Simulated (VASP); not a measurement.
# Si (I4_1/amd) in VASP: further runs, part 2 of 2

VASP 6.6.1. Earlier steps stand in the parts before.

### 5 Single point, PBE (volume 19.474 Å^3 an atom, c/a of the conventional cell 0.9643)

INCAR

```
PREC = Accurate
ENCUT = 520
EDIFF = 1E-6
ISMEAR = 0
SIGMA = 0.05
LREAL = F
LASPH = T
NELM = 60
ALGO = Normal
ISIF = 2
LWAVE = F
LCHARG = F
GGA = PE
NBANDS = 11
```

KPOINTS

```
regular mesh
0
Gamma
  10 10 10
```

POSCAR

```
Si
1.0
    0.0000000000      2.7232091625      2.6259905954
    2.7232091625      0.0000000000      2.6259905954
    2.7232091625      2.7232091625      0.0000000000
Si
2
Direct
    0.5000000000      0.5000000000      0.5000000000
    0.7500000000      0.7500000000      0.7500000000
```

Potentials or basis: VASP PAW PBE potentials, release 64 (Si).

Run with:

```bash
$ cat potpaw_PBE.64/Si/POTCAR > POTCAR
$ mpirun -np 1 vasp_std > vasp.out
```

OUTCAR:

```text
PREC = Accurate
   ENCUT = 520
   EDIFF = 1E-6
   ISMEAR = 0
   LREAL = F
   LASPH = T
   NELM = 60
   ISIF = 2
   GGA = PE

 ion  position               nearest neighbor table
   1  0.500  0.500  0.500-   2 2.33   2 2.33   2 2.33   2 2.33
   2  0.750  0.750  0.750-   1 2.33   1 2.33   1 2.33   1 2.33

  LATTYP: Found a body centered tetragonal cell.
 ALAT       =     3.8511993308
 C/A-ratio  =     1.3637261382

  Lattice vectors:

 A1 = (   0.0000000000,  -2.7232091625,  -2.6259905954)
 A2 = (   0.0000000000,   2.7232091625,  -2.6259905954)
 A3 = (   2.7232091625,   0.0000000000,   2.6259905954)

Analysis of symmetry for initial positions (statically):
=====================================================================
 Subroutine PRICEL returns:
 Original cell was already a primitive cell.

 Routine SETGRP: Setting up the symmetry group for a
 body centered tetragonal supercell.

 Subroutine GETGRP returns: Found 16 space group operations
 (whereof  8 operations were pure point group operations)
 out of a pool of 16 trial point group operations.

The static configuration has the point symmetry D_2d.
 The point group associated with its full space group is D_4h.

Analysis of symmetry for dynamics (positions and initial velocities):
=====================================================================
 Subroutine PRICEL returns:
 Original cell was already a primitive cell.

 Routine SETGRP: Setting up the symmetry group for a
 body centered tetragonal supercell.

 Subroutine GETGRP returns: Found 16 space group operations
 (whereof  8 operations were pure point group operations)
 out of a pool of 16 trial point group operations.

The dynamic configuration has the point symmetry D_2d.
 The point group associated with its full space group is D_4h.

 Subroutine INISYM returns: Found 16 space group operations
[... 122 lines left out ...]
   GGA     = PE    functional components
   LHFCALC =     F    Hartree Fock is set to
   AEXX    =    0.0000 exact exchange contribution
   IVDW    =     0    specifies the selected vdW correction
   LEPSILON=     F    determine dielectric tensor
   LRPA    =     F    only Hartree local field effects (RPA)
 non-spin polarized calculation
 Gauss-broadening in eV      SIGMA  =   0.05
  energy-cutoff  :      520.00
  volume of cell :       38.95
 maximum number of plane-waves:      1064
   NGX = 13   NGY = 13   NGZ = 15

 number of electron       8.0000000 magnetization

 Free energy of the ion-electron system (eV)
  ---------------------------------------------------
  ext. energy  EPLUGINS =         0.00000000
  ---------------------------------------------------
  free energy    TOTEN  =       -10.81144984 eV

  energy without entropy =      -10.81144008  energy(sigma->0) =      -10.81144496

 E-fermi :   6.3453     XC(G=0):  -9.5196

 val. band max:        6.2780593026   @ k =   0.0000   0.0000   0.0000
 cond. band min:       6.4226819497   @ k =   0.4000   0.4000   0.0000
 fundamental gap:      0.1446226471
 Fermi energy:         6.3452938296

 k-point     1 :       0.0000    0.0000    0.0000
  band No.  band energies     occupation
      1      -6.0388      2.00000
      2       6.0295      2.00000
      3       6.0295      2.00000
      4       6.2781      1.94279
      5       8.6064      0.00000
      6       8.7383      0.00000
      7       8.7383      0.00000
      8       9.7906      0.00000
      9      13.5134      0.00000
     10      14.1620      0.00000
     11      14.1823      0.00000
[... 309 lines left out ...]
 k-point    24 :       0.4000    0.3000    0.0000
  band No.  band energies     occupation
      1      -3.7405      2.00000
      2       0.7881      2.00000
      3       3.0943      2.00000
      4       3.4455      2.00000
      5       6.9147      0.00000
      6       8.2081      0.00000
      7      13.2217      0.00000
      8      13.2442      0.00000
      9      16.5737      0.00000
     10      17.3604      0.00000
     11      18.6054      0.00000

 [... further k-points ...]

------------------------ aborting loop because EDIFF is reached ----------------------------------------

  FORCE on cell =-STRESS in cart. coord.  units (eV):
  Direction    XX          YY          ZZ          XY          YZ          ZX
  --------------------------------------------------------------------------------------
  -------------------------------------------------------------------------------------
  Total        0.8880775      0.8880775      1.6854942      0.0000000      0.0000000     -0.0000000
  in kB       36.5322403     36.5322403     69.3350260      0.0000000      0.0000000     -0.0000000
  external PRESSURE =      47.4665022 kB  Pullay stress =       0.0000000 kB

 VOLUME and BASIS-vectors are now :
 -----------------------------------------------------------------------------
  energy-cutoff  :      520.00
  volume of cell :       38.95
      direct lattice vectors                 reciprocal lattice vectors
     0.000000000  2.723209162  2.625990595    -0.183606903  0.183606903  0.190404338
     2.723209162  0.000000000  2.625990595     0.183606903 -0.183606903  0.190404338
     2.723209162  2.723209162  0.000000000     0.183606903  0.183606903 -0.190404338

 POSITION                                       TOTAL-FORCE (eV/Angst)
 -----------------------------------------------------------------------------------
      2.72321      2.72321      2.62599        -0.000000     -0.000000      0.000000
      4.08481      4.08481      3.93899         0.000000      0.000000      0.000000
 -----------------------------------------------------------------------------------
    total drift:                                0.000000      0.000000     -0.000000

  FREE ENERGIE OF THE ION-ELECTRON SYSTEM (eV)
  ---------------------------------------------------
  free  energy   TOTEN  =       -10.8114498446 eV

  energy  without entropy=      -10.8114400787  energy(sigma->0) =      -10.81144496
```

OSZICAR:

```text
N       E                     dE             d eps       ncg     rms          rms(c)
DAV:   1     0.844659375316E+01    0.84466E+01   -0.33628E+03  2244   0.593E+02
DAV:   2    -0.104246713746E+02   -0.18871E+02   -0.18144E+02  2919   0.873E+01
DAV:   3    -0.110036221964E+02   -0.57895E+00   -0.57739E+00  2900   0.135E+01
DAV:   4    -0.110080596897E+02   -0.44375E-02   -0.44368E-02  2698   0.149E+00
DAV:   5    -0.110081003985E+02   -0.40709E-04   -0.40708E-04  2881   0.134E-01    0.506E+00
DAV:   6    -0.108712194582E+02    0.13688E+00   -0.80059E-02  2526   0.116E+00    0.309E+00
DAV:   7    -0.108100229284E+02    0.61197E-01   -0.15045E-01  2572   0.170E+00    0.210E-01
DAV:   8    -0.108112350977E+02   -0.12122E-02   -0.63653E-03  2571   0.434E-01    0.834E-02
DAV:   9    -0.108114237268E+02   -0.18863E-03   -0.17816E-04  2784   0.838E-02    0.622E-02
DAV:  10    -0.108114495645E+02   -0.25838E-04   -0.23052E-05  2632   0.275E-02    0.730E-03
DAV:  11    -0.108114498446E+02   -0.28011E-06   -0.19733E-06  2771   0.732E-03
   1 F= -.10811450E+02 E0= -.10811445E+02  d E =-.976589E-05
```

stdout:

```text
POSCAR found type information on POSCAR Si
 POSCAR found :  1 types and       2 ions
 scaLAPACK will be used
 LDA part: xc-table for (Slater+PW92), standard interpolation
 POSCAR, INCAR and KPOINTS ok, starting setup
 FFT: planning ... GRIDC
 FFT: planning ... GRID_SOFT
 FFT: planning ... GRID
 WAVECAR not read
 entering main loop
```

Run time: 18 s. Hardware: 1 thread of Intel Xeon 6975P-C (Granite Rapids), shared host; peak memory 0.17 GiB.

Results:

* Free energy: -10.8114 eV
* Pressure: 4.7 GPa
* Band gap on the k mesh: 0.14 eV, indirect (least direct gap 2.33 eV)

Levels at points of the mesh, in eV from the valence-band top:
```csv
k point,band 1,band 2,band 3,band 4,band 5,band 6,band 7,band 8
"(0.00, 0.00, 0.00)",-12.32,-0.25,-0.25,0.00,2.33,2.46,2.46,3.51
"(0.50, 0.00, 0.00)",-9.91,-7.26,-1.56,-1.22,1.42,3.02,3.36,7.61
"(0.50, 0.50, 0.00)",-7.92,-7.92,-3.27,-3.27,0.29,0.29,10.14,10.14
"(0.50, 0.00, 0.50)",-8.14,-8.14,-2.99,-2.99,0.59,0.59,9.97,9.97
```

### 6 Single point, PBE (volume 19.474 Å^3 an atom, c/a of the conventional cell 0.8966)

INCAR

```
SYSTEM = Si
PREC = Accurate
ENCUT = 520
EDIFF = 1E-6
ISMEAR = 0
SIGMA = 0.05
LREAL = .FALSE.
LASPH = .TRUE.
NELM = 100
ALGO = Normal
ISIF = 2
LWAVE = .FALSE.
LCHARG = .TRUE.
GGA = PE
LELF = .TRUE.
LVHAR = .TRUE.
NBANDS = 11
```

KPOINTS

```
regular mesh
0
G
  10 10 10
  0 0 0
```

POSCAR

```
Si
1.0
    0.0000000000      2.7900938407      2.5015981376
    2.7900938407      0.0000000000      2.5015981376
    2.7900938407      2.7900938407      0.0000000000
Si
2
Direct
    0.5000000000      0.5000000000      0.5000000000
    0.7500000000      0.7500000000      0.7500000000
```

Potentials or basis: VASP PAW PBE potentials, release 64 (Si).

Run with:

```bash
$ cat potpaw_PBE.64/Si/POTCAR > POTCAR
$ mpirun -np 1 vasp_std > vasp.out
```

It took 18 s on 1 thread of Intel Xeon 6975P-C (Granite Rapids), shared host; peak memory 0.17 GiB.

The run converged. Its results:

```yaml
Free_energy: -10.7419 eV
Pressure: 4.3 GPa
Band_gap_on_the_k_mesh: none (metal or under the smearing width)
```

Stress tensor (GPa, compression positive):
```
1.55 0.00 0.00
0.00 1.55 0.00
0.00 0.00 9.68
```

Levels at points of the mesh, in eV from the Fermi level:
```csv
k point,band 1,band 2,band 3,band 4,band 5,band 6,band 7,band 8
"(0.00, 0.00, 0.00)",-12.27,-0.34,-0.34,0.34,2.24,2.65,2.65,3.44
"(0.50, 0.00, 0.00)",-9.85,-7.22,-1.82,-0.87,1.17,2.79,4.04,7.79
"(0.50, 0.50, 0.00)",-7.58,-7.58,-3.58,-3.58,-0.03,-0.03,10.05,10.05
"(0.50, 0.00, 0.50)",-8.24,-8.24,-2.72,-2.72,0.86,0.86,9.18,9.18
```

### 7 Summary

| cell | gap on the mesh (eV) | pressure (GPa) |
| --- | --- | --- |
| volume 19.474 Å^3 an atom, c/a of the conventional cell 1.0371 | 0.33 | 4.7 |
| volume 19.474 Å^3 an atom, c/a of the conventional cell 0.8336 | none | 3.1 |
| volume 19.474 Å^3 an atom, c/a of the conventional cell 1.1154 | none | 4.3 |
| volume 19.474 Å^3 an atom, c/a of the conventional cell 0.9643 | 0.14 | 4.7 |
| volume 19.474 Å^3 an atom, c/a of the conventional cell 0.8966 | none | 4.3 |

Alike in all rows: task single point; level PBE; potentials or basis VASP PAW PBE potentials, release 64 (Si); no spin polarisation; k mesh 10 × 10 × 10; cutoff (eV) 520; smearing gaussian 0.05 eV.

Total energies depend on the potentials used, so only differences within one code and one set of settings carry meaning.
